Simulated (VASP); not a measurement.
# LaNi2As2: structure and properties in VASP, part 15 of 15

Aim: relax LaNi2As2 with PBEsol + U, compute its properties on that cell and hold them against experiment. The start is a computed cell from the Materials Project.

VASP 6.6.1, plane waves and PAW; the level of theory is named at each step.

So far. Step 22 (Fit for PBEsol + U): The fit over cells of fixed shape and fractional positions puts the volume +0.34 % from the relaxed one. At a finite cutoff and mesh the minimum of the energy and the zero of the stress don't quite coincide, and the relaxation stops at a threshold. The atoms bear forces along the scan, since they were held; freeing them would lower the modulus. The relaxed cell has a = 4.084, c = 9.779 Å (conventional setting).

### Step 24. Bands along the symmetry lines (PBEsol + U) with a changed input

Level of this step: PBEsol, DFT+U (Ni d 4 eV), zero-moment start; plane waves and PAW (La, Ni, As) (VASP).

Levels along the symmetry lines show where the bands peak and cross; KPOINTS_OPT computes them in the converged potential. Some settings are moved from the usual, to see what they do.

The input, INCAR:

```
SYSTEM = LaNi2As2
PREC = Accurate
ENCUT = 350
EDIFF = 1E-06
NELM = 150
ISMEAR = 1
SIGMA = 0.2
LREAL = .FALSE.
ALGO = Normal
GGA = PS
NBANDS = 38
ISPIN = 2
MAGMOM = 0 -0 -0 0 0
LDAU = .TRUE.
LDAUTYPE = 2
LDAUL = -1 2 -1
LDAUU = 0 4 0
LDAUJ = 0 0 0
LDAUPRINT = 1
LASPH = .TRUE.
LMAXMIX = 6
AMIX = 0.2
BMIX = 1E-04
AMIX_MAG = 0.8
BMIX_MAG = 1E-04
LORBIT = 11
LWAVE = .FALSE.
LCHARG = .FALSE.
KPAR = 8
```

The input, POSCAR:

```
LaNi2As2
1.0
   -2.0421749731      2.0421749731      4.8893766889
    2.0421749731     -2.0421749731      4.8893766889
    2.0421749731      2.0421749731     -4.8893766889
La Ni As
1 2 2
Direct
    0.0000000000      0.0000000000      0.0000000000
    0.2500000000      0.7500000000      0.5000000000
    0.7500000000      0.2500000000      0.5000000000
    0.6364133079      0.6364133079      0.0000000000
    0.3635866921      0.3635866921      0.0000000000
```

The input, KPOINTS:

```
Automatic mesh
0
Gamma
3 3 3
0 0 0
```

The input, KPOINTS_OPT:

```
Line mode
16
Line-mode
Reciprocal
  0.00000000   0.00000000   0.00000000 GAMMA
  0.50000000  -0.50000000   0.00000000 X

  0.50000000  -0.50000000   0.00000000 X
  0.50000000  -0.50000000   0.08722659 Y

  0.50000000  -0.50000000   0.08722659 Y
  0.29361330  -0.29361330   0.29361330 S

  0.29361330  -0.29361330   0.29361330 S
  0.00000000   0.00000000   0.00000000 GAMMA

  0.00000000   0.00000000   0.00000000 GAMMA
  0.50000000   0.50000000  -0.50000000 Z

  0.50000000   0.50000000  -0.50000000 Z
  0.70638670   0.29361330  -0.29361330 S1

  0.70638670   0.29361330  -0.29361330 S1
  0.50000000   0.00000000   0.00000000 N

  0.50000000   0.00000000   0.00000000 N
  0.75000000  -0.25000000  -0.25000000 P

  0.75000000  -0.25000000  -0.25000000 P
  0.91277341   0.08722659  -0.50000000 Y1

  0.91277341   0.08722659  -0.50000000 Y1
  0.50000000   0.50000000  -0.50000000 Z

  0.50000000  -0.50000000   0.00000000 X
  0.75000000  -0.25000000  -0.25000000 P
```

Potentials, in the order of the species: La, Ni and As (PBE family, release 64).

Started as:

```bash
$ mpirun -np 8 vasp_std
```

The log of the run:

```text
[... set-up lines as in an earlier step ...]
 entering main loop
       N       E                     dE             d eps       ncg     rms          rms(c)
DAV:   1     0.263188512884E+03    0.26319E+03   -0.11739E+04   984   0.109E+03
DAV:   2     0.320258056369E+01   -0.25999E+03   -0.23025E+03   918   0.233E+02
DAV:   3    -0.273229295840E+02   -0.30526E+02   -0.28804E+02  1054   0.958E+01
DAV:   4    -0.289177504816E+02   -0.15948E+01   -0.15737E+01  1424   0.204E+01
DAV:   5    -0.289819087226E+02   -0.64158E-01   -0.64039E-01  1382   0.363E+00    0.143E+01
DAV:   6    -0.284324359788E+02    0.54947E+00   -0.86733E+00  1320   0.372E+01    0.914E+00
DAV:   7    -0.277539328999E+02    0.67850E+00   -0.16996E+00  1298   0.182E+01    0.602E+00
DAV:   8    -0.277459381027E+02    0.79948E-02   -0.64578E-01  1616   0.651E+00    0.306E+00
DAV:   9    -0.276688707594E+02    0.77067E-01   -0.23231E-01  1422   0.542E+00    0.101E+00
DAV:  10    -0.276598857644E+02    0.89850E-02   -0.37390E-02  1344   0.120E+00    0.670E-01
DAV:  11    -0.276598429830E+02    0.42781E-04   -0.92163E-03  1700   0.694E-01    0.246E-01
DAV:  12    -0.276599719135E+02   -0.12893E-03   -0.21260E-03  1482   0.222E-01    0.161E-01
DAV:  13    -0.276602853313E+02   -0.31342E-03   -0.10384E-03  1474   0.173E-01    0.604E-02
DAV:  14    -0.276603022150E+02   -0.16884E-04   -0.23326E-04  1546   0.706E-02    0.479E-02
DAV:  15    -0.276603205683E+02   -0.18353E-04   -0.14313E-04  1514   0.640E-02    0.293E-02
DAV:  16    -0.276603240672E+02   -0.34989E-05   -0.29599E-05  1744   0.474E-02    0.153E-02
DAV:  17    -0.276603219400E+02    0.21272E-05   -0.13680E-05  1502   0.214E-02    0.132E-02
DAV:  18    -0.276603215237E+02    0.41631E-06   -0.86149E-06  1236   0.240E-02
   1 F= -.27660322E+02 E0= -.27658781E+02  d E =-.462065E-02  mag=    -0.0000
 Start KPOINTS_OPT (optional k-point list driver)
k-point batch [1-6\176]
       N       E                     dE             ncg
DAV:   1     0.223853397659E+04    0.14016E+04     1016
DAV:   2     0.692545475799E+03   -0.15460E+04      918
DAV:   3     0.514677216835E+03   -0.17787E+03     1064
DAV:   4     0.505861704471E+03   -0.88155E+01     1404
DAV:   5     0.505489654992E+03   -0.37205E+00     1394
DAV:   6     0.505481807549E+03   -0.78474E-02     1388
DAV:   7     0.505481587063E+03   -0.22049E-03     1348
DAV:   8     0.505481581722E+03   -0.53412E-05     1334
DAV:   9     0.505481581490E+03   -0.23244E-06      840
[...]
k-point batch [175-176\176]
       N       E                     dE             ncg
DAV:   1     0.542748863928E+04   -0.15861E+04      336
DAV:   2     0.492221616964E+04   -0.50527E+03      312
DAV:   3     0.486488795080E+04   -0.57328E+02      352
DAV:   4     0.486223486611E+04   -0.26531E+01      506
DAV:   5     0.486218289882E+04   -0.51967E-01      424
DAV:   6     0.486218034429E+04   -0.25545E-02      506
DAV:   7     0.486218030873E+04   -0.35569E-04      406
DAV:   8     0.486218030782E+04   -0.90329E-06      410
```

The job ended after 2 min (8 MPI ranks of Intel Xeon Platinum 8259CL at 2.50GHz (Skylake/Cascade Lake), shared host; peak memory 2.5 GiB; 16 min of CPU time).

OUTCAR, selected parts (step 24):

```text
   k-points           NKPTS =      6   k-points in BZ     NKDIM =      6   number of bands    NBANDS=     38

   ENCUT  =  350.0 eV  25.72 Ry    5.07 a.u.   8.66  8.66  8.66*2*pi/ulx,y,z

   NELECT =      41.0000    total number of electrons

atom =   2  type =  2  l = 2

 onsite density matrix

spin component  1

  0.9124  0.0000 -0.0000  0.0000  0.0000
  0.0000  0.8593 -0.0000  0.0000 -0.0000
 -0.0000 -0.0000  0.8875  0.0000  0.0000
  0.0000  0.0000  0.0000  0.8593  0.0000
  0.0000 -0.0000  0.0000  0.0000  0.8514

spin component  2

 occupancies and eigenvectors

  o =  0.8514  v =  0.0000  0.0000 -0.0000 -0.0000  1.0000  0.0000  0.0000  0.0000  0.0000  0.0000      0.0000  0.0000  0.0000  0.0000  0.0000  0.0000  0.0000  0.0000  0.0000  0.0000
  o =  0.8514  v =  0.0000  0.0000  0.0000  0.0000  0.0000  0.0000 -0.0000 -0.0000  0.0000  1.0000      0.0000  0.0000  0.0000  0.0000  0.0000  0.0000  0.0000  0.0000  0.0000  0.0000
  o =  0.8593  v =  0.0000  0.0000  0.0000  0.0000  0.0000  0.0000 -0.8448 -0.0000 -0.5351  0.0000      0.0000  0.0000  0.0000  0.0000  0.0000  0.0000  0.0000  0.0000  0.0000  0.0000
  o =  0.8593  v =  0.0000  0.0000  0.0000  0.0000  0.0000  0.0000 -0.5351 -0.0000  0.8448 -0.0000      0.0000  0.0000  0.0000  0.0000  0.0000  0.0000  0.0000  0.0000  0.0000  0.0000
  o =  0.8593  v =  0.0000 -0.9962  0.0000 -0.0876  0.0000  0.0000  0.0000  0.0000  0.0000  0.0000      0.0000  0.0000  0.0000  0.0000  0.0000  0.0000  0.0000  0.0000  0.0000  0.0000
  o =  0.8593  v =  0.0000 -0.0876  0.0000  0.9962  0.0000  0.0000  0.0000  0.0000  0.0000  0.0000      0.0000  0.0000  0.0000  0.0000  0.0000  0.0000  0.0000  0.0000  0.0000  0.0000
  o =  0.8875  v =  0.0000 -0.0000 -1.0000  0.0000 -0.0000  0.0000  0.0000  0.0000  0.0000  0.0000      0.0000  0.0000  0.0000  0.0000  0.0000  0.0000  0.0000  0.0000  0.0000  0.0000
  o =  0.8875  v =  0.0000  0.0000  0.0000  0.0000  0.0000  0.0000  0.0000 -1.0000  0.0000 -0.0000      0.0000  0.0000  0.0000  0.0000  0.0000  0.0000  0.0000  0.0000  0.0000  0.0000
  o =  0.9124  v =  0.0000  0.0000  0.0000  0.0000  0.0000  1.0000  0.0000  0.0000  0.0000  0.0000      0.0000  0.0000  0.0000  0.0000  0.0000  0.0000  0.0000  0.0000  0.0000  0.0000
  o =  0.9124  v =  1.0000  0.0000  0.0000  0.0000  0.0000  0.0000  0.0000  0.0000  0.0000  0.0000      0.0000  0.0000  0.0000  0.0000  0.0000  0.0000  0.0000  0.0000  0.0000  0.0000

atom =   3  type =  2  l = 2

 onsite density matrix

spin component  1

  0.9124  0.0000 -0.0000  0.0000  0.0000
  0.0000  0.8593 -0.0000  0.0000  0.0000
 -0.0000 -0.0000  0.8875 -0.0000 -0.0000
  0.0000  0.0000 -0.0000  0.8593  0.0000
  0.0000  0.0000 -0.0000  0.0000  0.8514

spin component  2

 occupancies and eigenvectors

  o =  0.8514  v =  0.0000 -0.0000  0.0000  0.0000  1.0000  0.0000  0.0000  0.0000  0.0000  0.0000      0.0000  0.0000  0.0000  0.0000  0.0000  0.0000  0.0000  0.0000  0.0000  0.0000
  o =  0.8514  v =  0.0000  0.0000  0.0000  0.0000  0.0000  0.0000 -0.0000  0.0000  0.0000  1.0000      0.0000  0.0000  0.0000  0.0000  0.0000  0.0000  0.0000  0.0000  0.0000  0.0000
  o =  0.8593  v =  0.0000  0.0000  0.0000  0.0000  0.0000  0.0000 -0.8871  0.0000 -0.4617 -0.0000      0.0000  0.0000  0.0000  0.0000  0.0000  0.0000  0.0000  0.0000  0.0000  0.0000
  o =  0.8593  v =  0.0000  0.0000  0.0000  0.0000  0.0000  0.0000 -0.4617  0.0000  0.8871 -0.0000      0.0000  0.0000  0.0000  0.0000  0.0000  0.0000  0.0000  0.0000  0.0000  0.0000
  o =  0.8593  v =  0.0000 -0.6787 -0.0000 -0.7344  0.0000  0.0000  0.0000  0.0000  0.0000  0.0000      0.0000  0.0000  0.0000  0.0000  0.0000  0.0000  0.0000  0.0000  0.0000  0.0000
  o =  0.8593  v =  0.0000 -0.7344 -0.0000  0.6787 -0.0000  0.0000  0.0000  0.0000  0.0000  0.0000      0.0000  0.0000  0.0000  0.0000  0.0000  0.0000  0.0000  0.0000  0.0000  0.0000
  o =  0.8875  v =  0.0000  0.0000 -1.0000  0.0000  0.0000  0.0000  0.0000  0.0000  0.0000  0.0000      0.0000  0.0000  0.0000  0.0000  0.0000  0.0000  0.0000  0.0000  0.0000  0.0000
  o =  0.8875  v =  0.0000  0.0000  0.0000  0.0000  0.0000  0.0000 -0.0000 -1.0000 -0.0000  0.0000      0.0000  0.0000  0.0000  0.0000  0.0000  0.0000  0.0000  0.0000  0.0000  0.0000
  o =  0.9124  v =  0.0000  0.0000  0.0000  0.0000  0.0000  1.0000  0.0000  0.0000  0.0000  0.0000      0.0000  0.0000  0.0000  0.0000  0.0000  0.0000  0.0000  0.0000  0.0000  0.0000
  o =  0.9124  v =  1.0000  0.0000  0.0000  0.0000  0.0000  0.0000  0.0000  0.0000  0.0000  0.0000      0.0000  0.0000  0.0000  0.0000  0.0000  0.0000  0.0000  0.0000  0.0000  0.0000

 E-fermi :   9.2751

 spin component 1
 k-point     1 :       0.0000    0.0000    0.0000
  band No.  band energies     occupation
    ...
     16       7.3674      1.00000
     17       7.3674      1.00000
     18       7.3879      1.00000
     19       7.7868      1.00000
     20       8.3743      1.00000
     21       9.7422     -0.00234
     22       9.7422     -0.00234
     23      11.0262     -0.00000
     24      11.7821     -0.00000
     25      11.8903     -0.00000
    ...

 k-point     2 :       0.3333   -0.0000    0.0000
  band No.  band energies     occupation
    ...
     16       6.9557      1.00000
     17       7.0666      1.00000
     18       7.4095      1.00000
     19       8.4237      1.00000
     20       8.5429      1.00000
     21       9.3583      0.17948
     22      10.8210     -0.00000
     23      10.8793     -0.00000
     24      11.7039     -0.00000
     25      11.7463     -0.00000
    ...

  Total       -0.5375138     -0.5375138      0.5910030      0.0000000      0.0000000      0.0000000
  in kB      -10.5584660    -10.5584660     11.6091623      0.0000000      0.0000000      0.0000000
  external PRESSURE =      -3.1692566 kB  Pullay stress =       0.0000000 kB

 POSITION                                       TOTAL-FORCE (eV/Angst)
 -----------------------------------------------------------------------------------
      0.00000      0.00000      0.00000         0.000000      0.000000      0.000000
      2.04217      0.00000      2.44469         0.000000      0.000000      0.000000
      0.00000      2.04217      2.44469         0.000000      0.000000      0.000000
      0.00000      0.00000      6.22333        -0.000000     -0.000000     -0.125641
      0.00000      0.00000      3.55542         0.000000      0.000000      0.125641
 -----------------------------------------------------------------------------------
    total drift:                               -0.000000      0.000000     -0.000000

  FREE ENERGIE OF THE ION-ELECTRON SYSTEM (eV)
  ---------------------------------------------------
  free  energy   TOTEN  =       -27.6603215237 eV

  energy  without entropy=      -27.6557008745  energy(sigma->0) =      -27.65878131

 magnetization (x)
# of ion       s       p       d       f       tot
--------------------------------------------------
    1       -0.000   0.000   0.000  -0.000  -0.000
    2        0.000   0.000   0.000   0.000   0.000
    3        0.000   0.000   0.000   0.000   0.000
    4        0.000  -0.000  -0.000   0.000  -0.000
    5        0.000  -0.000  -0.000   0.000  -0.000
--------------------------------------------------
tot         -0.000   0.000   0.000  -0.000  -0.000

[... 4 parts as in an earlier step ...]

[... 16 further parts left out ...]
```

The run converged; its settings lie outside those of the reference runs, so its numbers are set aside.

Against the sound run on this cell (band structure (PBEsol + U)) the energy at zero smearing moves by -16.6 meV an atom and the pressure by -0.29 GPa.

Settings moved from the usual: ENCUT = 350 and k-mesh = 3×3×3. KPOINTS differs too.

The mesh holds 6 irreducible points against 59. The cutoff falls from 400 to 350 eV, which shrinks the basis; the stress suffers most (Pulay stress), and PAW energies need not rise evenly as the basis shrinks.

### Step 25. What came out

| Property | Result |
| --- | --- |
| relaxed volume | 16.31 Å³/atom |
| relaxed conventional cell a, b, c | 4.084, 4.084, 9.779 Å |
| space group after relaxing, within 0.02 Å | I4/mmm (No. 139) |
| moment of the cell | 0 μB |
| band gap | none, a metal |
| DOS at the Fermi level | 1.91 states/eV/cell |
| highest zone-centre mode | 246 cm⁻¹ |
| bulk modulus from the fit | 132 GPa |
| volume from the fit | 16.4 Å³/atom |
| largest field gradient Vzz | 156.01 V/Å² on As4 |

What this shows: With PBEsol + U, LaNi2As2 relaxes to 16.31 Å³/atom in space group I4/mmm (held by the symmetry of the run), comes out as a metal and has a bulk modulus of 132 GPa at fixed shape and positions, an upper bound. At PBEsol + U the magnetic starts gave no state below the non-magnetic one; other levels were not tested for magnetism. Band structure (PBEsol + U): Of the bands kept, 3 cross the Fermi level on this path. Vibrations at Γ (PBEsol + U): The highest mode in this list at Γ, 246.2 cm⁻¹, has its largest share on As (59 % of the kinetic energy). Spin-orbit coupling is left out, and with elements this heavy it would split and shift bands near the Fermi level. With an odd electron count and no spin the cell is a metal by construction. Modes at Γ alone can't show that the crystal is stable at other wave vectors. In such a metal, moments, volume and the states at the Fermi level hinge on the chosen U. No search among competing phases was made, and a listed structure need not be the one stable at ambient conditions. All values are for a static lattice at zero temperature.

Comparison with the measured values:

```
              quantity  measured  PBEsol, DFT+U, zero-moment start
lattice constant c (Å)      9.93                    9.779 (-1.5 %)
```

Measured values from arxiv:2204.07740 (2022).

**Verdict.** The lattice constant c is off by -1.5 %. The magnetic state of these runs (no moments) need not be that of the sample, so the match is not graded. Zero-point motion and thermal expansion are not in the computed lattice constants.

[Lines on the potential files, build, host, timing and source positions are cut from VASP's logs without a mark.]

[Logs are printed without paths, hosts, clocks, repeated set-up lines and the standing remarks that a program may print on its own settings, such as how far it seeks lower states.]

[Hosts, paths, dates, database ids (printed as entryN), source tags and the programs' standing remarks are cut or masked in the printed files.]

[A measured line is paired with the nearest computed mode of its activity, which favours agreement.]

[In band tables of VASP the shares of atoms and orbitals are scaled to a sum of 1 inside the atoms' spheres.]
